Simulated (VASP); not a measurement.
# TeAs (I4mm) in VASP: notebook

TeAs is run at these levels: PBEsol+D3(BJ); tasks: single point.

Everything below comes from runs of VASP 6.6.1. Logs are shortened: lines on timing, memory, paths and dates and some standing lists are left out, and cuts for length are marked.

## Step 1: The cell of the first run

It takes space group I4mm (No. 107, tetragonal). The conventional cell has a = 4.197 Å, b = 4.197 Å, c = 5.935 Å, α = 90.00°, β = 90.00°, γ = 90.00°. Within 3.8 Å of Te (site symmetry 4mm) lie 6 As at 2.89 to 3.04 Å. As (site symmetry 4mm) has 6 Te at 2.89 to 3.04 Å within 3.8 Å.

## Step 2: Single point, PBEsol+D3(BJ) (all As atoms moved +0.075 Å, as atom 2 along Cartesian [0 1 0])

Contents of INCAR:

```
PREC = Accurate
ENCUT = 520
EDIFF = 1E-7
ISMEAR = 0
SIGMA = 0.15
LREAL = F
LASPH = T
NELM = 100
ALGO = Normal
ISIF = 2
LWAVE = F
LCHARG = F
GGA = PS
IVDW = 12
NBANDS = 12
```

Contents of KPOINTS:

```
regular mesh
0
Gamma
  14 14 14
```

Contents of POSCAR:

```
TeAs
1.0
    0.0000000000      2.9676670000      2.9676670000
    2.9676670000      0.0000000000      2.9676670000
    2.9676670000      2.9676670000      0.0000000000
Te As
1 1
Direct
    0.5000000000      0.5000000000      0.5000000000
    0.0126361886     -0.0126361886      0.0126361886
```

Potentials or basis: VASP PAW PBE potentials, release 64 (Te, As).

The run is started by

```sh
cat potpaw_PBE.64/Te/POTCAR potpaw_PBE.64/As/POTCAR > POTCAR
mpirun -np 1 vasp_std > vasp.out
```

OUTCAR:

```text
PREC = Accurate
   ENCUT = 520
   EDIFF = 1E-7
   ISMEAR = 0
   LREAL = F
   LASPH = T
   NELM = 100
   ISIF = 2
   GGA = PS
   IVDW = 12
 IVDW          = 12

 ion  position               nearest neighbor table
   1  0.500  0.500  0.500-   2 2.89   2 2.97   2 2.97   2 2.97   2 2.97   2 3.04
   2  0.013  0.987  0.013-   1 2.89   1 2.97   1 2.97   1 2.97   1 2.97   1 3.04

  LATTYP: Found a face centered cubic cell.
 ALAT       =     5.9353340000

  Lattice vectors:

 A1 = (   0.0000000000,   2.9676670000,   2.9676670000)
 A2 = (   2.9676670000,   0.0000000000,   2.9676670000)
 A3 = (   2.9676670000,   2.9676670000,   0.0000000000)

Analysis of symmetry for initial positions (statically):
=====================================================================
 Subroutine PRICEL returns:
 Original cell was already a primitive cell.

 Routine SETGRP: Setting up the symmetry group for a
 face centered cubic supercell.

 Subroutine GETGRP returns: Found  8 space group operations
 (whereof  8 operations were pure point group operations)
 out of a pool of 48 trial point group operations.

The static configuration has the point symmetry C_4v.

Analysis of symmetry for dynamics (positions and initial velocities):
=====================================================================
 Subroutine PRICEL returns:
 Original cell was already a primitive cell.

 Routine SETGRP: Setting up the symmetry group for a
 face centered cubic supercell.

 Subroutine GETGRP returns: Found  8 space group operations
 (whereof  8 operations were pure point group operations)
 out of a pool of 48 trial point group operations.

The dynamic configuration has the point symmetry C_4v.

 Subroutine INISYM returns: Found  8 space group operations
 (whereof  8 operations are pure point group operations),
 and found     1 'primitive' translations

----------------------------------------------------------------------------------------

                                     Primitive cell

  volume of cell :      52.2728

  direct lattice vectors                    reciprocal lattice vectors
     0.000000000  2.967667000  2.967667000    -0.168482515  0.168482515  0.168482515
     2.967667000  0.000000000  2.967667000     0.168482515 -0.168482515  0.168482515
     2.967667000  2.967667000  0.000000000     0.168482515  0.168482515 -0.168482515

  length of vectors
     4.196914920  4.196914920  4.196914920     0.291820276  0.291820276  0.291820276

  position of ions in fractional coordinates (direct lattice)
     0.500000000  0.500000000  0.500000000
     0.012636189  0.987363811  0.012636189

  ion indices of the primitive-cell ions
   primitive index   ion index
                 1           1
                 2           2

----------------------------------------------------------------------------------------

 KPOINTS: regular mesh

Automatic generation of k-mesh.
 Grid dimensions read from file:
 generate k-points for:   14   14   14

 Generating k-lattice:

  Cartesian coordinates                     Fractional coordinates (reciprocal lattice)
    -0.012034465  0.012034465  0.012034465     0.071428571  0.000000000  0.000000000
     0.012034465 -0.012034465  0.012034465     0.000000000  0.071428571  0.000000000
     0.012034465  0.012034465 -0.012034465     0.000000000  0.000000000  0.071428571

  Length of vectors
     0.020844305  0.020844305  0.020844305

  Shift w.r.t. Gamma in fractional coordinates (k-lattice)
     0.000000000  0.000000000  0.000000000

 Subroutine IBZKPT returns following result:
 ===========================================

 Found    244 irreducible k-points:

 Following reciprocal coordinates:
            Coordinates               Weight
  0.000000  0.000000  0.000000      1.000000
  0.071429  0.000000  0.000000      8.000000
  0.142857  0.000000  0.000000      8.000000
  0.214286  0.000000  0.000000      8.000000
  0.285714  0.000000  0.000000      8.000000
  0.357143  0.000000  0.000000      8.000000
[... 16 lines left out ...]
 -0.428571  0.071429  0.000000     16.000000
  0.071429  0.000000 -0.428571      8.000000
 [... further k-points ...]
   k-points           NKPTS =    244   k-points in BZ     NKDIM =    244   number of bands    NBANDS=     12
   number of dos      NEDOS =    301   number of ions     NIONS =      2
   total plane-waves  NPLWV =  32768
   dimension x,y,z NGX =    32 NGY =   32 NGZ =   32
   dimension x,y,z NGXF=    64 NGYF=   64 NGZF=   64
   ions per type =               1   1
   NGX,Y,Z   is equivalent  to a cutoff of  12.68, 12.68, 12.68 a.u.
   NGXF,Y,Z  is equivalent  to a cutoff of  25.35, 25.35, 25.35 a.u.
 SYSTEM =  unknown system
   PREC   = accura    normal or accurate (medium, high low for compatibility)
   ISTART =      0    job   : 0-new  1-cont  2-samecut
   ICHARG =      2    charge: 1-file 2-atom 10-const
   ISPIN  =      1    spin polarized calculation?
   LNONCOLLINEAR =      F non collinear calculations
   LSORBIT =      F    spin-orbit coupling
   LASPH  =      T    aspherical Exc in radial PAW
   ENCUT  =  520.0 eV  38.22 Ry    6.18 a.u.   7.80  7.80  7.80*2*pi/ulx,y,z
   NELM   =    100;   NELMIN=  2; NELMDL= -5     # of ELM steps
   EDIFF  = 0.1E-06   stopping-criterion for ELM
   LREAL  =      F    real-space projection
   EDIFFG = 0.1E-05   stopping-criterion for IOM
   NSW    =      0    number of steps for IOM
   IBRION =     -1    ionic relax: 0-MD 1-quasi-New 2-CG
   NFREE  =      0    steps in history (QN), initial steepest desc. (CG)
   ISIF   =      2    stress and relaxation
   ISYM   =      2    0-nonsym 1-usesym 2-fastsym
   POTIM  = 0.5000    time-step for ionic-motion
   TEBEG  =    0.0;   TEEND  =   0.0 temperature during run
   PSTRESS=    0.0 pullay stress
   NELECT =      11.0000    total number of electrons
   NUPDOWN=      -1.0000    fix difference up-down
   EMIN   =  10.00;   EMAX   =-10.00  energy-range for DOS
   EFERMI =   0.00;   METHOD = LEGACY
   ISMEAR =     0;   SIGMA  =   0.15  broadening in eV -4-tet -1-fermi 0-gaus
   EFERMI_NEDOS =   21; number of points for ismear=-14 and -15
   IALGO  =     38    algorithm
   IMIX   =      4    mixing-type and parameters
     AMIX     =   0.40;   BMIX     =  1.00
     AMIX_MAG =   1.60;   BMIX_MAG =  1.00
  volume/ion in A,a.u.               =      26.14       176.38
  Fermi-wavevector in a.u.,A,eV,Ry     =   0.973749  1.840120 12.900881  0.948188
  Thomas-Fermi vector in A             =   2.104154
   LORBIT       =      0    0 simple, 1 ext, 2 COOP (PROOUT), +10 PAW based schemes
   GGA     = PS    functional components
   LHFCALC =     F    Hartree Fock is set to
   AEXX    =    0.0000 exact exchange contribution
   IVDW    =    12    specifies the selected vdW correction
   LEPSILON=     F    determine dielectric tensor
   LRPA    =     F    only Hartree local field effects (RPA)
 non-spin polarized calculation
 Gauss-broadening in eV      SIGMA  =   0.15
  energy-cutoff  :      520.00
  volume of cell :       52.27
 maximum number of plane-waves:      1423
   NGX = 15   NGY = 15   NGZ = 15

 number of electron      11.0000000 magnetization

 Free energy of the ion-electron system (eV)
  ---------------------------------------------------
  ext. energy  EPLUGINS =         0.00000000
  ---------------------------------------------------
  free energy    TOTEN  =        -8.47691089 eV

  energy without entropy =       -8.46632958  energy(sigma->0) =       -8.47162024

 E-fermi :   6.2499     XC(G=0):  -9.9172

 val. band max:        6.2433387060   @ k =   0.0714   0.0000  -0.2143
 cond. band min:       6.2741777214   @ k =   0.3571   0.0000   0.0000
 fundamental gap:      0.0308390154
 Fermi energy:         6.2498854898

 k-point     1 :       0.0000    0.0000    0.0000
  band No.  band energies     occupation
      1      -7.9510      2.00000
      2      -0.7601      2.00000
      3       3.6815      2.00000
      4       3.7183      2.00000
      5       3.7183      2.00000
      6       8.5474      0.00000
      7       8.5474      0.00000
      8       8.6069      0.00000
      9      11.1985      0.00000
     10      11.2269      0.00000
     11      11.2269      0.00000
     12      13.2674      0.00000

 k-point     2 :       0.0714    0.0000    0.0000
  band No.  band energies     occupation
      1      -7.8953      2.00000
      2      -0.9494      2.00000
      3       3.7007      2.00000
      4       3.7295      2.00000
      5       3.7979      2.00000
      6       8.3176      0.00000
      7       8.3410      0.00000
      8       8.3923      0.00000
      9      11.1529      0.00000
     10      11.3170      0.00000
     11      11.3291      0.00000
     12      13.6036      0.00000

 k-point     3 :       0.1429    0.0000    0.0000
  band No.  band energies     occupation
      1      -7.7289      2.00000
      2      -1.4537      2.00000
      3       3.7390      2.00000
      4       3.7671      2.00000
      5       4.0044      2.00000
      6       7.7664      0.00000
      7       7.8015      0.00000
      8       7.9131      0.00000
      9      11.1325      0.00000
     10      11.6445      0.00000
     11      11.6480      0.00000
     12      14.4780      0.00000
[... 286 lines left out ...]
 k-point    23 :      -0.4286    0.0714    0.0000
  band No.  band energies     occupation
      1      -5.8260      2.00000
      2      -4.7011      2.00000
      3       3.4151      2.00000
      4       4.3456      2.00000
      5       4.6041      2.00000
      6       5.3754      2.00000
      7       5.7606      2.00000
      8       6.7718      0.00000
      9      13.6767      0.00000
     10      14.7636      0.00000
     11      15.0047      0.00000
     12      16.3000      0.00000

 k-point    24 :       0.0714    0.0000   -0.4286
  band No.  band energies     occupation
      1      -5.8266      2.00000
      2      -4.7000      2.00000
      3       3.3805      2.00000
      4       4.3849      2.00000
      5       4.6577      2.00000
      6       5.3159      2.00000
      7       5.7436      2.00000
      8       6.7914      0.00000
      9      13.6657      0.00000
     10      14.7589      0.00000
     11      15.0158      0.00000
     12      16.3025      0.00000

 [... further k-points ...]

------------------------ aborting loop because EDIFF is reached ----------------------------------------

 Edisp (eV)   -0.81633

 E8    (eV) :    -0.5414

  FORCE on cell =-STRESS in cart. coord.  units (eV):
  Direction    XX          YY          ZZ          XY          YZ          ZX
  --------------------------------------------------------------------------------------
  -------------------------------------------------------------------------------------
  Total      -1.71388    -1.68842    -1.71388    -0.00000     0.00000     0.00000
  in kB     -52.53088   -51.75057   -52.53088    -0.00000     0.00000     0.00000
  external pressure =      -52.27 kB  Pullay stress =        0.00 kB

 VOLUME and BASIS-vectors are now :
 -----------------------------------------------------------------------------
  energy-cutoff  :      520.00
  volume of cell :       52.27
      direct lattice vectors                 reciprocal lattice vectors
     0.000000000  2.967667000  2.967667000    -0.168482515  0.168482515  0.168482515
     2.967667000  0.000000000  2.967667000     0.168482515 -0.168482515  0.168482515
     2.967667000  2.967667000  0.000000000     0.168482515  0.168482515 -0.168482515

 POSITION                                       TOTAL-FORCE (eV/Angst)
 -----------------------------------------------------------------------------------
      2.96767      2.96767      2.96767         0.000000      0.212171      0.000000
      2.96767      0.07500      2.96767         0.000000     -0.212171      0.000000
 -----------------------------------------------------------------------------------
    total drift:                               -0.000000      0.000031     -0.000000

  FREE ENERGIE OF THE ION-ELECTRON SYSTEM (eV)
  ---------------------------------------------------
  free  energy   TOTEN  =        -9.2932384475 eV

  energy  without entropy=       -9.2826571352  energy(sigma->0) =       -9.28794779
```

Wall time 36 s (1 thread of Intel Xeon 6975P-C (Granite Rapids), shared host); peak memory 0.31 GiB.

Results:

* Free energy: -9.2932 eV
* Pressure: -5.2 GPa
* Largest force: 0.212 eV/Å
* Dispersion energy per atom: -0.408 eV

Forces in eV/Å, atoms in the order of the input:
```
Te   0.000  0.212  0.000
As   0.000 -0.212  0.000
```

Caveat: the cell differs from its parent crystal (all As atoms moved +0.075 Å, as atom 2 along Cartesian [0 1 0]); the PAW data sets were made with another functional, which shifts forces and pressure a little; spin-orbit coupling is left out, which moves the levels of the heavy elements; pairwise dispersion overbinds metals, which lowers pressure and volume.

## Step 3: Single point, PBEsol+D3(BJ) (all As atoms moved +0.113 Å, as atom 2 along Cartesian [0 1 0])

Contents of INCAR:

```
SYSTEM = TeAs
PREC     = Accurate       ! precision mode
ENCUT    = 520            ! plane-wave cutoff, eV
EDIFF    = 1E-7           ! SCF threshold, eV
ISMEAR   = 0              ! smearing method
SIGMA    = 0.15           ! smearing width, eV
LREAL    = .False.        ! projectors in reciprocal space
LASPH    = .True.         ! aspherical terms in the spheres
NELM     = 100            ! most SCF steps
ALGO     = Normal         ! electronic algorithm
ISIF     = 2              ! what is computed and relaxed
LWAVE    = .False.        ! write WAVECAR
LCHARG   = .False.        ! write CHGCAR
GGA      = PS             ! functional
IVDW     = 12             ! dispersion correction
NBANDS   = 12             ! bands
```

Contents of KPOINTS:

```
Automatic mesh
0
Gamma
  14 14 14
  0 0 0
```

Changes to POSCAR since step 2:

```diff
@@ -9,2 +9,2 @@
     0.5000000000      0.5000000000      0.5000000000
-    0.0126361886     -0.0126361886      0.0126361886
+    0.0189542829     -0.0189542829      0.0189542829
```

Potentials or basis: VASP PAW PBE potentials, release 64 (Te, As).

The run is started by

```sh
cat potpaw_PBE.64/Te/POTCAR potpaw_PBE.64/As/POTCAR > POTCAR
mpirun -np 1 vasp_std > vasp.out
```

OUTCAR:

```text
SYSTEM = TeAs
   PREC = Accurate
   ENCUT = 520
   EDIFF = 1E-7
   ISMEAR = 0
   LREAL = .False.
   LASPH = .True.
   NELM = 100
   ISIF = 2
   GGA = PS
   IVDW = 12
 IVDW          = 12

 ion  position               nearest neighbor table
   1  0.500  0.500  0.500-   2 2.86   2 2.97   2 2.97   2 2.97   2 2.97   2 3.08
   2  0.019  0.981  0.019-   1 2.86   1 2.97   1 2.97   1 2.97   1 2.97   1 3.08

  LATTYP: Found a face centered cubic cell.
 ALAT       =     5.9353340000

  Lattice vectors:

 A1 = (   0.0000000000,   2.9676670000,   2.9676670000)
 A2 = (   2.9676670000,   0.0000000000,   2.9676670000)
 A3 = (   2.9676670000,   2.9676670000,   0.0000000000)

[... 544 lines left out ...]

 Edisp (eV)   -0.81636

 E8    (eV) :    -0.5414

  FORCE on cell =-STRESS in cart. coord.  units (eV):
  Direction    XX          YY          ZZ          XY          YZ          ZX
  --------------------------------------------------------------------------------------
  -------------------------------------------------------------------------------------
  Total      -1.66096    -1.60180    -1.66096     0.00000     0.00000     0.00000
  in kB     -50.90888   -49.09584   -50.90888     0.00000     0.00000     0.00000
  external pressure =      -50.30 kB  Pullay stress =        0.00 kB

 VOLUME and BASIS-vectors are now :
 -----------------------------------------------------------------------------
  energy-cutoff  :      520.00
  volume of cell :       52.27
      direct lattice vectors                 reciprocal lattice vectors
     0.000000000  2.967667000  2.967667000    -0.168482515  0.168482515  0.168482515
     2.967667000  0.000000000  2.967667000     0.168482515 -0.168482515  0.168482515
     2.967667000  2.967667000  0.000000000     0.168482515  0.168482515 -0.168482515

 POSITION                                       TOTAL-FORCE (eV/Angst)
 -----------------------------------------------------------------------------------
      2.96767      2.96767      2.96767         0.000000      0.322563      0.000000
      2.96767      0.11250      2.96767         0.000000     -0.322563      0.000000
 -----------------------------------------------------------------------------------
    total drift:                               -0.000000     -0.000047     -0.000000

  FREE ENERGIE OF THE ION-ELECTRON SYSTEM (eV)
  ---------------------------------------------------
  free  energy   TOTEN  =        -9.2832287023 eV

  energy  without entropy=       -9.2727398892  energy(sigma->0) =       -9.27798430
```

OSZICAR:

```text
N       E                     dE             d eps       ncg     rms          rms(c)
DAV:   1     0.286592612590E+02    0.28659E+02   -0.42312E+03  5856   0.722E+02
DAV:   2    -0.680823111335E+01   -0.35467E+02   -0.33651E+02  8076   0.111E+02
DAV:   3    -0.846974485753E+01   -0.16615E+01   -0.16459E+01  7368   0.241E+01
DAV:   4    -0.848623980234E+01   -0.16495E-01   -0.16491E-01  6816   0.290E+00
DAV:   5    -0.848649946761E+01   -0.25967E-03   -0.25966E-03  7268   0.384E-01    0.796E+00
DAV:   6    -0.846736732608E+01    0.19132E-01   -0.78181E-02  6580   0.100E+00    0.478E+00
DAV:   7    -0.846720811825E+01    0.15921E-03   -0.17816E-02  7208   0.642E-01    0.101E+00
DAV:   8    -0.846687277408E+01    0.33534E-03   -0.31967E-03  6512   0.256E-01    0.190E-01
DAV:   9    -0.846687390545E+01   -0.11314E-05   -0.24171E-04  7296   0.100E-01    0.527E-02
DAV:  10    -0.846687307563E+01    0.82982E-06   -0.71901E-06  6908   0.172E-02    0.139E-02
DAV:  11    -0.846687290063E+01    0.17499E-06   -0.32881E-06  7024   0.769E-03    0.108E-02
DAV:  12    -0.846687300290E+01   -0.10226E-06   -0.57806E-07  6744   0.408E-03    0.245E-03
DAV:  13    -0.846687303582E+01   -0.32918E-07   -0.54742E-08  3892   0.135E-03
   1 F= -.92832287E+01 E0= -.92779843E+01  d E =-.104888E-01
```

It took 37 s on 1 thread of Intel Xeon 6975P-C (Granite Rapids), shared host; peak memory 0.31 GiB.

Results:

* Free energy: -9.2832 eV
* Pressure: -5.0 GPa
* Largest force: 0.323 eV/Å
* Dispersion energy per atom: -0.408 eV

Forces in eV/Å, atoms in the order of the input:
```
Te   0.000  0.323  0.000
As   0.000 -0.323  0.000
```

Caveat: the cell differs from its parent crystal (all As atoms moved +0.113 Å, as atom 2 along Cartesian [0 1 0]); the PAW data sets were made with another functional, which shifts forces and pressure a little; spin-orbit coupling is left out, which moves the levels of the heavy elements; pairwise dispersion overbinds metals, which lowers pressure and volume.

## Step 4: Single point, PBEsol+D3(BJ) (all As atoms moved +0.037 Å, as atom 2 along Cartesian [0 1 0])

Contents of INCAR:

```
SYSTEM = TeAs
PREC = Accurate
ENCUT = 520
EDIFF = 1E-7
ISMEAR = 0
SIGMA = 0.15
LREAL = .False.
LASPH = .True.
NELM = 100
ALGO = Normal
ISIF = 2
LWAVE = .False.
LCHARG = .False.
GGA = PS
IVDW = 12
NBANDS = 12
```

KPOINTS is that of step 3.

Changes to POSCAR since step 3:

```diff
@@ -9,2 +9,2 @@
     0.5000000000      0.5000000000      0.5000000000
-    0.0189542829     -0.0189542829      0.0189542829
+    0.0063180943     -0.0063180943      0.0063180943
```

The run is started by

```sh
cat potpaw_PBE.64/Te/POTCAR potpaw_PBE.64/As/POTCAR > POTCAR
mpirun -np 1 vasp_std > vasp.out
```

Run time: 35 s. Hardware: 1 thread of Intel Xeon 6975P-C (Granite Rapids), shared host; peak memory 0.31 GiB.

The run converged. Its results:

```
Free energy                : -9.2992 eV
Pressure                   : -5.3 GPa
Largest force              : 0.105 eV/Å
Dispersion energy per atom : -0.408 eV
```

Forces on the atoms (eV/Å):
```
Te   0.000  0.105  0.000
As   0.000 -0.105  0.000
```

Levels at points of the mesh, in eV from the Fermi level:
```
           k point  band 1  band 2  band 3  band 4  band 5  band 6  band 7  band 8  band 9  band 10
(0.00, 0.00, 0.00)  -14.18   -7.00   -2.54   -2.53   -2.53    2.34    2.34    2.36    4.96     4.96
(0.50, 0.00, 0.00)  -11.84  -11.25   -1.70   -1.66   -1.29   -1.17   -1.13   -0.53    8.33     8.76
(0.50, 0.50, 0.00)  -11.92   -9.47   -6.42   -4.39   -4.38    2.12    4.09    4.10    5.72     9.20
(0.50, 0.00, 0.50)  -11.92   -9.49   -6.41   -4.38   -4.38    2.14    4.09    4.09    5.73     9.21
```

Caveat: the cell differs from its parent crystal (all As atoms moved +0.037 Å, as atom 2 along Cartesian [0 1 0]); the PAW data sets were made with another functional, which shifts forces and pressure a little; spin-orbit coupling is left out, which moves the levels of the heavy elements; pairwise dispersion overbinds metals, which lowers pressure and volume.
